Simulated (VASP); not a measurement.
# Cs2InBiF6 (Fm-3m) in VASP: a series of runs

The runs below take Cs2InBiF6 through single point, relaxation of the atoms, with r2SCAN.

All numbers are computed with VASP 6.6.1; they aren't measurements. Logs are shortened: lines on timing, memory, paths and dates and some standing lists are left out, and cuts for length are marked.

### 1 The cell of the first run

Symmetry: Fm-3m, No. 225, cubic system. Conventional cell: a = 9.891 Å, b = 9.891 Å, c = 9.891 Å, α = 90.00°, β = 90.00°, γ = 90.00°. Cs (site symmetry -43m) has 12 F at 3.50 Å and 4 In at 4.28 Å and 4 Bi at 4.28 Å within 4.6 Å. In (site symmetry m-3m) has 6 F at 2.67 Å within 3.5 Å. Within 3.0 Å of Bi (site symmetry m-3m) lie 6 F at 2.27 Å. F (site symmetry 4mm) has 1 Bi at 2.27 Å and 1 In at 2.67 Å within 3.0 Å.

### 2 Single point, r2SCAN (24.19 Å³/atom)

File POSCAR:

```
Cs2InBiF6
1.0
    0.0000000000      4.9453068784      4.9453068784
    4.9453068784      0.0000000000      4.9453068784
    4.9453068784      4.9453068784      0.0000000000
Cs In Bi F
2 1 1 6
Direct
    0.7500000000      0.7500000000      0.7500000000
    0.2500000000      0.2500000000      0.2500000000
    0.5000000000      0.5000000000      0.5000000000
    0.0000000000      0.0000000000      0.0000000000
    0.7699987694      0.2300012306      0.2300012306
    0.2300012306      0.2300012306      0.7699987694
    0.2300012306      0.7699987694      0.7699987694
    0.2300012306      0.7699987694      0.2300012306
    0.7699987694      0.2300012306      0.7699987694
    0.7699987694      0.7699987694      0.2300012306
```

File INCAR.step1:

```
  ALGO = Normal
  EDIFF = 1E-4
  ENCUT = 520
  GGA = PE
  ISMEAR = 0
  LASPH = True
  LCHARG = False
  LREAL = False
  LWAVE = True
  NBANDS = 55
  NELM = 80
  PREC = Accurate
  SIGMA = 0.02
```

File INCAR.step2:

```
  ALGO = Normal
  EDIFF = 1E-7
  ENCUT = 520
  ISIF = 2
  ISMEAR = 0
  ISTART = 1
  LASPH = True
  LCHARG = False
  LMIXTAU = True
  LREAL = False
  LWAVE = False
  METAGGA = R2SCAN
  NBANDS = 55
  NELM = 80
  PREC = Accurate
  SIGMA = 0.02
```

File KPOINTS:

```
k-points
0
Gamma
  6 6 6
```

Potentials or basis: VASP PAW PBE potentials, release 64 (Cs_sv, In_d, Bi_d, F).

On the command line:

```
> cat potpaw_PBE.64/Cs_sv/POTCAR potpaw_PBE.64/In_d/POTCAR potpaw_PBE.64/Bi_d/POTCAR potpaw_PBE.64/F/POTCAR > POTCAR
> cp INCAR.step1 INCAR
> mpirun -np 1 vasp_std > vasp.out
> cp INCAR.step2 INCAR
> mpirun -np 1 vasp_std > vasp.out
```

OUTCAR:

```text
EDIFF = 1E-7
   ENCUT = 520
   ISIF = 2
   ISMEAR = 0
   ISTART = 1
   LASPH = True
   LREAL = False
   METAGGA = R2SCAN
   NELM = 80
   PREC = Accurate

 ion  position               nearest neighbor table
   1  0.750  0.750  0.750-
   2  0.250  0.250  0.250-
   3  0.500  0.500  0.500-   5 2.67   6 2.67   7 2.67   8 2.67   9 2.67  10 2.67
   4  0.000  0.000  0.000-   5 2.27   6 2.27   7 2.27   8 2.27   9 2.27  10 2.27
   5  0.770  0.230  0.230-   4 2.27   3 2.67
   6  0.230  0.230  0.770-   4 2.27   3 2.67
   7  0.230  0.770  0.770-   4 2.27   3 2.67
   8  0.230  0.770  0.230-   4 2.27   3 2.67
   9  0.770  0.230  0.770-   4 2.27   3 2.67
  10  0.770  0.770  0.230-   4 2.27   3 2.67

  LATTYP: Found a face centered cubic cell.
 ALAT       =     9.8906137568

  Lattice vectors:

 A1 = (   0.0000000000,   4.9453068784,   4.9453068784)
 A2 = (   4.9453068784,   0.0000000000,   4.9453068784)
 A3 = (   4.9453068784,   4.9453068784,   0.0000000000)

Analysis of symmetry for initial positions (statically):
=====================================================================
 Subroutine PRICEL returns:
 Original cell was already a primitive cell.

 Routine SETGRP: Setting up the symmetry group for a
 face centered cubic supercell.

 Subroutine GETGRP returns: Found 48 space group operations
 (whereof 48 operations were pure point group operations)
 out of a pool of 48 trial point group operations.

The static configuration has the point symmetry O_h .

Analysis of symmetry for dynamics (positions and initial velocities):
=====================================================================
 Subroutine PRICEL returns:
 Original cell was already a primitive cell.

 Routine SETGRP: Setting up the symmetry group for a
 face centered cubic supercell.

 Subroutine GETGRP returns: Found 48 space group operations
 (whereof 48 operations were pure point group operations)
 out of a pool of 48 trial point group operations.

The dynamic configuration has the point symmetry O_h .

 Subroutine INISYM returns: Found 48 space group operations
 (whereof 48 operations are pure point group operations),
 and found     1 'primitive' translations

----------------------------------------------------------------------------------------

                                     Primitive cell

  volume of cell :     241.8854

  direct lattice vectors                    reciprocal lattice vectors
     0.000000000  4.945306878  4.945306878    -0.101105960  0.101105960  0.101105960
     4.945306878  0.000000000  4.945306878     0.101105960 -0.101105960  0.101105960
     4.945306878  4.945306878  0.000000000     0.101105960  0.101105960 -0.101105960

  length of vectors
     6.993720058  6.993720058  6.993720058     0.175120660  0.175120660  0.175120660

  position of ions in fractional coordinates (direct lattice)
     0.750000000  0.750000000  0.750000000
     0.250000000  0.250000000  0.250000000
     0.500000000  0.500000000  0.500000000
     0.000000000  0.000000000  0.000000000
     0.769998769  0.230001231  0.230001231
     0.230001231  0.230001231  0.769998769
     0.230001231  0.769998769  0.769998769
     0.230001231  0.769998769  0.230001231
     0.769998769  0.230001231  0.769998769
     0.769998769  0.769998769  0.230001231

  ion indices of the primitive-cell ions
   primitive index   ion index
                 1           1
                 2           2
                 3           3
                 4           4
                 5           5
                 6           6
                 7           7
                 8           8
                 9           9
                10          10

----------------------------------------------------------------------------------------

 KPOINTS: k-points

Automatic generation of k-mesh.
 Grid dimensions read from file:
 generate k-points for:    6    6    6

 Generating k-lattice:

  Cartesian coordinates                     Fractional coordinates (reciprocal lattice)
    -0.016850993  0.016850993  0.016850993     0.166666667  0.000000000  0.000000000
     0.016850993 -0.016850993  0.016850993     0.000000000  0.166666667  0.000000000
     0.016850993  0.016850993 -0.016850993     0.000000000  0.000000000  0.166666667

  Length of vectors
     0.029186777  0.029186777  0.029186777

  Shift w.r.t. Gamma in fractional coordinates (k-lattice)
     0.000000000  0.000000000  0.000000000

 Subroutine IBZKPT returns following result:
 ===========================================

 Found     16 irreducible k-points:

 Following reciprocal coordinates:
            Coordinates               Weight
  0.000000  0.000000  0.000000      1.000000
  0.166667  0.000000  0.000000      8.000000
  0.333333  0.000000  0.000000      8.000000
  0.500000  0.000000  0.000000      4.000000
  0.166667  0.166667  0.000000      6.000000
  0.333333  0.166667  0.000000     24.000000
[... 8 lines left out ...]
 -0.333333  0.333333  0.166667     24.000000
 -0.333333  0.500000  0.166667     12.000000
   k-points           NKPTS =     16   k-points in BZ     NKDIM =     16   number of bands    NBANDS=     55
   number of dos      NEDOS =    301   number of ions     NIONS =     10
   total plane-waves  NPLWV = 157464
   dimension x,y,z NGX =    54 NGY =   54 NGZ =   54
   dimension x,y,z NGXF=   108 NGYF=  108 NGZF=  108
   ions per type =               2   1   1   6
   NGX,Y,Z   is equivalent  to a cutoff of  12.84, 12.84, 12.84 a.u.
   NGXF,Y,Z  is equivalent  to a cutoff of  25.67, 25.67, 25.67 a.u.
 SYSTEM =  unknown system
   PREC   = accura    normal or accurate (medium, high low for compatibility)
   ISTART =      1    job   : 0-new  1-cont  2-samecut
   ICHARG =      0    charge: 1-file 2-atom 10-const
   ISPIN  =      1    spin polarized calculation?
   LNONCOLLINEAR =      F non collinear calculations
   LSORBIT =      F    spin-orbit coupling
   LASPH  =      T    aspherical Exc in radial PAW
   ENCUT  =  520.0 eV  38.22 Ry    6.18 a.u.  13.00 13.00 13.00*2*pi/ulx,y,z
   NELM   =     80;   NELMIN=  2; NELMDL=  0     # of ELM steps
   EDIFF  = 0.1E-06   stopping-criterion for ELM
   LREAL  =      F    real-space projection
   EDIFFG = 0.1E-05   stopping-criterion for IOM
   NSW    =      0    number of steps for IOM
   IBRION =     -1    ionic relax: 0-MD 1-quasi-New 2-CG
   NFREE  =      0    steps in history (QN), initial steepest desc. (CG)
   ISIF   =      2    stress and relaxation
   ISYM   =      2    0-nonsym 1-usesym 2-fastsym
   POTIM  = 0.5000    time-step for ionic-motion
   TEBEG  =    0.0;   TEEND  =   0.0 temperature during run
   PSTRESS=    0.0 pullay stress
   NELECT =      88.0000    total number of electrons
   NUPDOWN=      -1.0000    fix difference up-down
   EMIN   =  10.00;   EMAX   =-10.00  energy-range for DOS
   EFERMI =   0.00;   METHOD = LEGACY
   ISMEAR =     0;   SIGMA  =   0.02  broadening in eV -4-tet -1-fermi 0-gaus
   EFERMI_NEDOS =   21; number of points for ismear=-14 and -15
   IALGO  =     38    algorithm
   IMIX   =      4    mixing-type and parameters
     AMIX     =   0.40;   BMIX     =  1.00
     AMIX_MAG =   1.60;   BMIX_MAG =  1.00
  volume/ion in A,a.u.               =      24.19       163.23
  Fermi-wavevector in a.u.,A,eV,Ry     =   1.168690  2.208503 18.583315  1.365835
  Thomas-Fermi vector in A             =   2.305173
   LORBIT       =      0    0 simple, 1 ext, 2 COOP (PROOUT), +10 PAW based schemes
   METAGGA = R2SCAN    functional components
   LHFCALC =     F    Hartree Fock is set to
   AEXX    =    0.0000 exact exchange contribution
   IVDW    =     0    specifies the selected vdW correction
   LEPSILON=     F    determine dielectric tensor
   LRPA    =     F    only Hartree local field effects (RPA)
 non-spin polarized calculation
 Gauss-broadening in eV      SIGMA  =   0.02
  energy-cutoff  :      520.00
  volume of cell :      241.89
 maximum number of plane-waves:      6532
 NGX is ok and might be reduce to    54
   NGX = 25   NGY = 25   NGZ = 25

 number of electron      87.9999984 magnetization

 Free energy of the ion-electron system (eV)
  ---------------------------------------------------
  ext. energy  EPLUGINS =         0.00000000
  ---------------------------------------------------
  free energy    TOTEN  =      -175.30503106 eV

  energy without entropy =     -175.30503106  energy(sigma->0) =     -175.30503106

 E-fermi :   1.8581     XC(G=0):  -8.6703

 val. band max:        1.6770124453   @ k =   0.0000   0.0000   0.0000
 cond. band min:       4.3950146492   @ k =   0.0000   0.0000   0.0000
 fundamental gap:      2.7180022039
 Fermi energy:         1.8581231944

 k-point     1 :       0.0000    0.0000    0.0000
  band No.  band energies     occupation
      1     -23.1914      2.00000
      2     -23.1914      2.00000
      3     -22.7081      2.00000
      4     -22.4660      2.00000
      5     -22.4660      2.00000
      6     -22.4660      2.00000
[... 47 lines left out ...]
     54       8.4957      0.00000
     55       8.4957      0.00000

 k-point     2 :       0.1667    0.0000    0.0000
  band No.  band energies     occupation
      1     -23.1920      2.00000
      2     -23.1920      2.00000
      3     -22.7020      2.00000
      4     -22.4716      2.00000
      5     -22.4654      2.00000
      6     -22.4654      2.00000
[... 47 lines left out ...]
     54       8.6002      0.00000
     55       8.6002      0.00000
[... 752 lines left out ...]
     54       8.2052      0.00000
     55       8.4233      0.00000

 k-point    16 :      -0.3333    0.5000    0.1667
  band No.  band energies     occupation
      1     -23.1995      2.00000
      2     -23.1922      2.00000
      3     -22.6752      2.00000
      4     -22.4712      2.00000
      5     -22.4700      2.00000
      6     -22.4687      2.00000
[... 47 lines left out ...]
     54       8.3321      0.00000
     55       8.4147      0.00000

------------------------ aborting loop because EDIFF is reached ----------------------------------------

  FORCE on cell =-STRESS in cart. coord.  units (eV):
  Direction    XX          YY          ZZ          XY          YZ          ZX
  --------------------------------------------------------------------------------------
  -------------------------------------------------------------------------------------
  Total       -2.3869095     -2.3869095     -2.3869095      0.0000000     -0.0000000      0.0000000
  in kB      -15.8101796    -15.8101796    -15.8101796      0.0000000     -0.0000000      0.0000000
  external PRESSURE =     -15.8101796 kB  Pullay stress =       0.0000000 kB

 VOLUME and BASIS-vectors are now :
 -----------------------------------------------------------------------------
  energy-cutoff  :      520.00
  volume of cell :      241.89
      direct lattice vectors                 reciprocal lattice vectors
     0.000000000  4.945306878  4.945306878    -0.101105960  0.101105960  0.101105960
     4.945306878  0.000000000  4.945306878     0.101105960 -0.101105960  0.101105960
     4.945306878  4.945306878  0.000000000     0.101105960  0.101105960 -0.101105960

 POSITION                                       TOTAL-FORCE (eV/Angst)
 -----------------------------------------------------------------------------------
      7.41796      7.41796      7.41796         0.000000      0.000000      0.000000
      2.47265      2.47265      2.47265        -0.000000     -0.000000      0.000000
      4.94531      4.94531      4.94531         0.000000      0.000000      0.000000
      0.00000      0.00000      0.00000         0.000000     -0.000000      0.000000
      2.27485      4.94531      4.94531         0.053040      0.000000      0.000000
      4.94531      4.94531      2.27485         0.000000      0.000000      0.053040
      7.61576      4.94531      4.94531        -0.053040      0.000000      0.000000
      4.94531      2.27485      4.94531         0.000000      0.053040      0.000000
      4.94531      7.61576      4.94531         0.000000     -0.053040      0.000000
      4.94531      4.94531      7.61576         0.000000      0.000000     -0.053040
 -----------------------------------------------------------------------------------
    total drift:                               -0.000000     -0.000000      0.000000

  FREE ENERGIE OF THE ION-ELECTRON SYSTEM (eV)
  ---------------------------------------------------
  free  energy   TOTEN  =      -175.3050310648 eV

  energy  without entropy=     -175.3050310648  energy(sigma->0) =     -175.30503106
```

It took 49 min on 1 thread of Intel Xeon 8259CL, shared host; peak memory 0.56 GiB.

What came out:

```yaml
Free_energy: -175.3050 eV
Pressure: -1.6 GPa
Largest_force: 0.053 eV/Å
Band_gap_on_the_k_mesh: 2.72 eV
```

Forces on the atoms (eV/Å):
```
Cs   0.000  0.000  0.000
Cs   0.000  0.000  0.000
In   0.000  0.000  0.000
Bi   0.000  0.000  0.000
F    0.053  0.000  0.000
F    0.000  0.000  0.053
F   -0.053  0.000  0.000
F    0.000  0.053  0.000
F    0.000 -0.053  0.000
F    0.000  0.000 -0.053
```

Caveat: the PAW data sets were made with another functional, which shifts forces and pressure a little; spin-orbit coupling is left out, which moves the levels of the heavy elements.

(Continued in part 2 of 3.)
